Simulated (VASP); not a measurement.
# Ti3AlC2 (P6_3/mmc) in VASP: electric field gradients with PBEsol

Aim: the electric field gradients of Ti3AlC2 with PBEsol.

Everything below comes from runs of VASP 6.6.1. Logs are shortened: lines on timing, memory, paths and dates and some standing lists are left out, and cuts for length are marked.

### 1 The cell of the first run

Symmetry: P6_3/mmc, No. 194, hexagonal system. The conventional cell has a = 3.072 Å, b = 3.072 Å, c = 18.730 Å, α = 90.00°, β = 90.00°, γ = 120.00°. Within 3.1 Å of Ti (site symmetry -3m) lie 6 C at 2.21 Å and 12 Ti at 3.00 to 3.07 Å. Within 3.1 Å of Ti (site symmetry 3m) lie 3 C at 2.09 Å and 3 Al at 2.88 Å and 9 Ti at 3.00 to 3.07 Å. Within 3.9 Å of Al (site symmetry -6m2) lie 6 Ti at 2.88 Å and 6 Al at 3.07 Å and 6 C at 3.81 Å. Within 2.8 Å of C (site symmetry 3m) lie 6 Ti at 2.09 to 2.21 Å.

### 2 Electric field gradients, PBEsol

The input, INCAR:

```
SYSTEM = Ti3AlC2
PREC = Accurate
ENCUT = 520
EDIFF = 1E-8
ISMEAR = -1
SIGMA = 0.05
LREAL = .False.
LASPH = .True.
NELM = 120
ALGO = Normal
ISIF = 2
LWAVE = .False.
LCHARG = .False.
GGA = PS
LEFG = .True.
NBANDS = 59
GGA_COMPAT = .False.
```

The input, KPOINTS:

```
regular mesh
0
Gamma
  5 5 1
  0 0 0
```

The input, POSCAR:

```
Ti3AlC2
1.0
    3.0720000000      0.0000000000      0.0000000000
   -1.5360000000      2.6604300404      0.0000000000
    0.0000000000      0.0000000000     18.7300000000
Ti Al C
6 2 4
Direct
    0.0000000000      0.0000000000      0.0000000000
    0.0000000000      0.0000000000      0.5000000000
    0.3333333333      0.6666666667      0.1290000000
    0.6666666667      0.3333333333      0.6290000000
    0.3333333333      0.6666666667      0.3710000000
    0.6666666667      0.3333333333      0.8710000000
    0.0000000000      0.0000000000      0.2500000000
    0.0000000000      0.0000000000      0.7500000000
    0.3333333333      0.6666666667      0.5701000000
    0.6666666667      0.3333333333      0.0701000000
    0.3333333333      0.6666666667      0.9299000000
    0.6666666667      0.3333333333      0.4299000000
```

Potentials or basis: VASP PAW PBE potentials, release 64 (Ti_sv, Al, C).

Run with:

```sh
cat potpaw_PBE.64/Ti_sv/POTCAR potpaw_PBE.64/Al/POTCAR potpaw_PBE.64/C/POTCAR > POTCAR
mpirun -np 1 vasp_std > vasp.out
```

OUTCAR:

```text
SYSTEM = Ti3AlC2
   PREC = Accurate
   ENCUT = 520
   EDIFF = 1E-8
   ISMEAR = -1
   LREAL = .False.
   LASPH = .True.
   NELM = 120
   ISIF = 2
   GGA = PS

 ion  position               nearest neighbor table
   1  0.000  0.000  0.000-  10 2.21  11 2.21  11 2.21  10 2.21  10 2.21  11 2.21
   2  0.000  0.000  0.500-   9 2.21  12 2.21   9 2.21  12 2.21  12 2.21   9 2.21
   3  0.333  0.667  0.129-  10 2.09  10 2.09  10 2.09   7 2.88   7 2.88   7 2.88
   4  0.667  0.333  0.629-   9 2.09   9 2.09   9 2.09   8 2.88   8 2.88   8 2.88
   5  0.333  0.667  0.371-  12 2.09  12 2.09  12 2.09   7 2.88   7 2.88   7 2.88
   6  0.667  0.333  0.871-  11 2.09  11 2.09  11 2.09   8 2.88   8 2.88   8 2.88
   7  0.000  0.000  0.250-   3 2.88   5 2.88   3 2.88   5 2.88   3 2.88   5 2.88
   8  0.000  0.000  0.750-   4 2.88   6 2.88   4 2.88   6 2.88   4 2.88   6 2.88
   9  0.333  0.667  0.570-   4 2.09   4 2.09   4 2.09   2 2.21   2 2.21   2 2.21
  10  0.667  0.333  0.070-   3 2.09   3 2.09   3 2.09   1 2.21   1 2.21   1 2.21
  11  0.333  0.667  0.930-   6 2.09   6 2.09   6 2.09   1 2.21   1 2.21   1 2.21
  12  0.667  0.333  0.430-   5 2.09   5 2.09   5 2.09   2 2.21   2 2.21   2 2.21

  LATTYP: Found a hexagonal cell.
 ALAT       =     3.0720000000
 C/A-ratio  =     6.0970052083

  Lattice vectors:

 A1 = (   3.0720000000,   0.0000000000,   0.0000000000)
 A2 = (  -1.5360000000,   2.6604300404,   0.0000000000)
 A3 = (   0.0000000000,   0.0000000000,  18.7300000000)

Analysis of symmetry for initial positions (statically):
=====================================================================
 Subroutine PRICEL returns:
 Original cell was already a primitive cell.

 Routine SETGRP: Setting up the symmetry group for a
 hexagonal supercell.

 Subroutine GETGRP returns: Found 24 space group operations
 (whereof 12 operations were pure point group operations)
 out of a pool of 24 trial point group operations.

The static configuration has the point symmetry D_3d.
 The point group associated with its full space group is D_6h.

Analysis of symmetry for dynamics (positions and initial velocities):
=====================================================================
 Subroutine PRICEL returns:
 Original cell was already a primitive cell.

 Routine SETGRP: Setting up the symmetry group for a
 hexagonal supercell.

 Subroutine GETGRP returns: Found 24 space group operations
 (whereof 12 operations were pure point group operations)
 out of a pool of 24 trial point group operations.

The dynamic configuration has the point symmetry D_3d.
 The point group associated with its full space group is D_6h.

 Subroutine INISYM returns: Found 24 space group operations
 (whereof 12 operations are pure point group operations),
 and found     1 'primitive' translations

----------------------------------------------------------------------------------------

                                     Primitive cell

  volume of cell :     153.0773

  direct lattice vectors                    reciprocal lattice vectors
     3.072000000  0.000000000  0.000000000     0.325520833  0.187939541  0.000000000
    -1.536000000  2.660430040  0.000000000     0.000000000  0.375879082  0.000000000
     0.000000000  0.000000000 18.730000000     0.000000000  0.000000000  0.053390283

  length of vectors
     3.072000000  3.072000000 18.730000000     0.375879082  0.375879082  0.053390283

  position of ions in fractional coordinates (direct lattice)
     0.000000000  0.000000000  0.000000000
     0.000000000  0.000000000  0.500000000
     0.333333333  0.666666667  0.129000000
     0.666666667  0.333333333  0.629000000
     0.333333333  0.666666667  0.371000000
     0.666666667  0.333333333  0.871000000
     0.000000000  0.000000000  0.250000000
     0.000000000  0.000000000  0.750000000
[... 92 lines left out ...]
  volume/ion in A,a.u.               =      12.76        86.08
  Fermi-wavevector in a.u.,A,eV,Ry     =   1.391491  2.629537 26.344255  1.936248
  Thomas-Fermi vector in A             =   2.515325
   LORBIT       =      0    0 simple, 1 ext, 2 COOP (PROOUT), +10 PAW based schemes
   GGA     = PS    functional components
   LHFCALC =     F    Hartree Fock is set to
   AEXX    =    0.0000 exact exchange contribution
   IVDW    =     0    specifies the selected vdW correction
   LEPSILON=     F    determine dielectric tensor
   LRPA    =     F    only Hartree local field effects (RPA)
 non-spin polarized calculation
  energy-cutoff  :      520.00
  volume of cell :      153.08
 maximum number of plane-waves:      4144
 NGX is ok and might be reduce to    24
   NGX = 11   NGY = 11   NGZ = 69

 number of electron      93.9999981 magnetization

 Free energy of the ion-electron system (eV)
  ---------------------------------------------------
  ext. energy  EPLUGINS =         0.00000000
  ---------------------------------------------------
  free energy    TOTEN  =      -106.59939261 eV

  energy without entropy =     -106.54441091  energy(sigma->0) =     -106.57190176

 E-fermi :   8.2182     XC(G=0): -11.8284

 val. band max:        8.2147346227   @ k =   0.4000   0.2000   0.0000
 cond. band min:       8.2628795429   @ k =   0.2000   0.2000   0.0000
 fundamental gap:      0.0481449202
 Fermi energy:         8.2182248578

 k-point     1 :       0.0000    0.0000    0.0000
  band No.  band energies     occupation
      1     -48.0887      2.00000
      2     -48.0886      2.00000
      3     -48.0671      2.00000
      4     -48.0670      2.00000
      5     -48.0133      2.00000
      6     -48.0133      2.00000
[... 299 lines left out ...]
     58      11.2223      0.00000
     59      11.2761      0.00000

------------------------ aborting loop because EDIFF is reached ----------------------------------------

  FORCE on cell =-STRESS in cart. coord.  units (eV):
  Direction    XX          YY          ZZ          XY          YZ          ZX
  --------------------------------------------------------------------------------------
  -------------------------------------------------------------------------------------
  Total       -5.1965479     -5.1965479     -6.8623076      0.0000000      0.0000000      0.0000000
  in kB      -54.3894518    -54.3894518    -71.8240573      0.0000000      0.0000000      0.0000000
  external PRESSURE =     -60.2009870 kB  Pullay stress =       0.0000000 kB

 VOLUME and BASIS-vectors are now :
 -----------------------------------------------------------------------------
  energy-cutoff  :      520.00
  volume of cell :      153.08
      direct lattice vectors                 reciprocal lattice vectors
     3.072000000  0.000000000  0.000000000     0.325520833  0.187939541  0.000000000
    -1.536000000  2.660430040  0.000000000     0.000000000  0.375879082  0.000000000
     0.000000000  0.000000000 18.730000000     0.000000000  0.000000000  0.053390283

 POSITION                                       TOTAL-FORCE (eV/Angst)
 -----------------------------------------------------------------------------------
      0.00000      0.00000      0.00000        -0.000000     -0.000000     -0.000000
      0.00000      0.00000      9.36500        -0.000000     -0.000000     -0.000000
     -0.00000      1.77362      2.41617         0.000000     -0.000000     -0.852728
      1.53600      0.88681     11.78117         0.000000     -0.000000     -0.852728
     -0.00000      1.77362      6.94883        -0.000000      0.000000      0.852728
      1.53600      0.88681     16.31383        -0.000000     -0.000000      0.852728
      0.00000      0.00000      4.68250        -0.000000     -0.000000     -0.000000
      0.00000      0.00000     14.04750        -0.000000     -0.000000     -0.000000
     -0.00000      1.77362     10.67797        -0.000000      0.000000     -0.015708
      1.53600      0.88681      1.31297         0.000000      0.000000     -0.015708
     -0.00000      1.77362     17.41703        -0.000000     -0.000000      0.015708
      1.53600      0.88681      8.05203         0.000000     -0.000000      0.015708
 -----------------------------------------------------------------------------------
    total drift:                               -0.000000      0.000000      0.000000

  FREE ENERGIE OF THE ION-ELECTRON SYSTEM (eV)
  ---------------------------------------------------
  free  energy   TOTEN  =      -106.5993926119 eV

  energy  without entropy=     -106.5444109093  energy(sigma->0) =     -106.57190176

 Electric field gradients (V/A^2)
---------------------------------------------------------------------
 ion       V_xx      V_yy      V_zz      V_xy      V_xz      V_yz
---------------------------------------------------------------------
   1       0.014     0.013    -0.028    -0.001     0.000    -0.000
   2       0.014     0.013    -0.028    -0.001    -0.000     0.000
   3     -13.515   -13.516    27.031    -0.001    -0.000     0.000
   4     -13.515   -13.516    27.031    -0.001     0.000    -0.000
   5     -13.515   -13.516    27.031    -0.001     0.000    -0.000
   6     -13.515   -13.516    27.031    -0.001    -0.000     0.000
   7      24.200    24.200   -48.401     0.000    -0.000    -0.000
   8      24.200    24.200   -48.401     0.000     0.000    -0.000
   9      -2.177    -2.177     4.354    -0.000     0.000    -0.000
  10      -2.177    -2.177     4.354    -0.000    -0.000     0.000
  11      -2.177    -2.177     4.354    -0.000    -0.000     0.000
  12      -2.177    -2.177     4.354    -0.000     0.000    -0.000
---------------------------------------------------------------------

 Electric field gradients after diagonalization (V/A^2)
 (convention: |V_zz| > |V_xx| > |V_yy|)
----------------------------------------------------------------------
 ion       V_xx      V_yy      V_zz     asymmetry (V_yy - V_xx)/ V_zz
----------------------------------------------------------------------
   1       0.015     0.013    -0.028       0.082
   2       0.015     0.013    -0.028       0.082
   3     -13.517   -13.514    27.031       0.000
   4     -13.517   -13.514    27.031       0.000
   5     -13.517   -13.514    27.031       0.000
   6     -13.517   -13.514    27.031       0.000
   7      24.200    24.200   -48.401       0.000
   8      24.200    24.200   -48.401       0.000
   9      -2.177    -2.177     4.354       0.000
  10      -2.177    -2.177     4.354       0.000
  11      -2.177    -2.177     4.354       0.000
  12      -2.177    -2.177     4.354       0.000
----------------------------------------------------------------------

           NMR quadrupolar parameters

 Cq : quadrupolar parameter    Cq=e*Q*V_zz/h
 eta: asymmetry parameters     (V_yy - V_xx)/ V_zz
 Q  : nuclear electric quadrupole moment in mb (millibarn)
----------------------------------------------------------------------
 ion       Cq(MHz)       eta       Q (mb)
----------------------------------------------------------------------
   1      -0.000       0.082       1.000
   2      -0.000       0.082       1.000
   3       0.065       0.000       1.000
   4       0.065       0.000       1.000
   5       0.065       0.000       1.000
   6       0.065       0.000       1.000
   7      -0.117       0.000       1.000
   8      -0.117       0.000       1.000
   9       0.011       0.000       1.000
  10       0.011       0.000       1.000
  11       0.011       0.000       1.000
  12       0.011       0.000       1.000
----------------------------------------------------------------------
```

Wall time 2 min (1 thread of Oxide Virtual Turin-like, shared host); peak memory 0.24 GiB.

Results:

| Property | Result |
| --- | --- |
| Free energy | -106.5994 eV |
| Pressure | -6.0 GPa |
| Largest force | 0.853 eV/Å |
| Band gap on the k mesh | zero (bands 47 and 48 overlap by 1.75 eV) |
| Largest electric field gradient by atom | Ti -0.0, +27.0 (each value once); Al -48.4; C +4.4 V/Å² |

Forces on the atoms (eV/Å):
```
Ti   0.000  0.000  0.000
Ti   0.000  0.000  0.000
Ti   0.000  0.000 -0.853
Ti   0.000  0.000 -0.853
Ti   0.000  0.000  0.853
Ti   0.000  0.000  0.853
Al   0.000  0.000  0.000
Al   0.000  0.000  0.000
C    0.000  0.000 -0.016
C    0.000  0.000 -0.016
C    0.000  0.000  0.016
C    0.000  0.000  0.016
```

Electric field gradients, principal values (V/Å²):
```csv
atom,least,middle,greatest (by size)
1 Ti,0.013,0.015,-0.028
2 Ti,0.013,0.015,-0.028
3 Ti,-13.514,-13.517,27.031
4 Ti,-13.514,-13.517,27.031
5 Ti,-13.514,-13.517,27.031
6 Ti,-13.514,-13.517,27.031
7 Al,24.200,24.200,-48.401
8 Al,24.200,24.200,-48.401
9 C,-2.177,-2.177,4.354
10 C,-2.177,-2.177,4.354
11 C,-2.177,-2.177,4.354
12 C,-2.177,-2.177,4.354
```

Caveat: the k points lie up to 0.47 Å⁻¹ apart, too coarse for converged energies and pressures of a metal; without QUAD_EFG the Cq values of the log hold for a quadrupole moment of 1 mb, not for the nuclei; the PAW data sets were made with another functional, which shifts forces and pressure a little.

The gap in the log of VASP goes by the Fermi energy; the results here count the filled bands.